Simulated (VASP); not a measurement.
MgPd under changes of volume

One of the cells (16.093 Å³/atom); the others are scaled copies at fixed shape and fractional positions:

```
Pd Mg
1.0
     3.18093    0.00000    0.00000
     0.00000    3.18093    0.00000
     0.00000    0.00000    3.18093
Pd Mg
1 1
Direct
  0.50000 0.50000 0.50000
  0.00000 0.00000 0.00000
```

| Item | Value |
| --- | --- |
| Program | VASP 6.6.1 |
| Functional | PBE |
| Potentials or basis | VASP PAW PBE potentials, release 64 (Pd, Mg) |
| Cutoff | 520 eV |
| k mesh | 8 × 8 × 8 |
| Occupations | fermi-dirac, width 0.05 eV |
| Spin | no spin polarisation |

```tsv
volume (Å³/atom)	energy over the lowest point (meV/atom)	pressure (GPa)
14.831	?	?
15.146	22.56	7.3
15.462	10.54	4.8
16.093	0.00	0.6
16.408	0.57	-1.2
16.724	4.51	-2.8
```

Task: What does the run at 14.831 Å³/atom give?

Result: Energy over the lowest point 39.82 meV/atom; pressure 10.1 GPa.

Worked out: A Birch-Murnaghan fit of order 3 (a polynomial in V^(-2/3)) to the other rows has its minimum at 16.20 Å³/atom with B0 = V·E''(V) = 94 GPa and B' = 4.5. It gives 39.71 meV/atom at 14.831 Å³/atom, against the run's 39.82, and -dE/dV = 10.1 GPa, against 10.1.

Energies are extrapolated to zero smearing.

Timing: 6 timed runs behind this (PBE equation of state; inputs of 2 atoms) needed 6 to 6.8 s of wall time each (median 6.5 s), on one MPI rank of Intel Xeon Platinum 8559C (Emerald Rapids). Launch command: `mpirun -np 1 vasp_std > vasp.out`. The hosts were shared with other jobs.
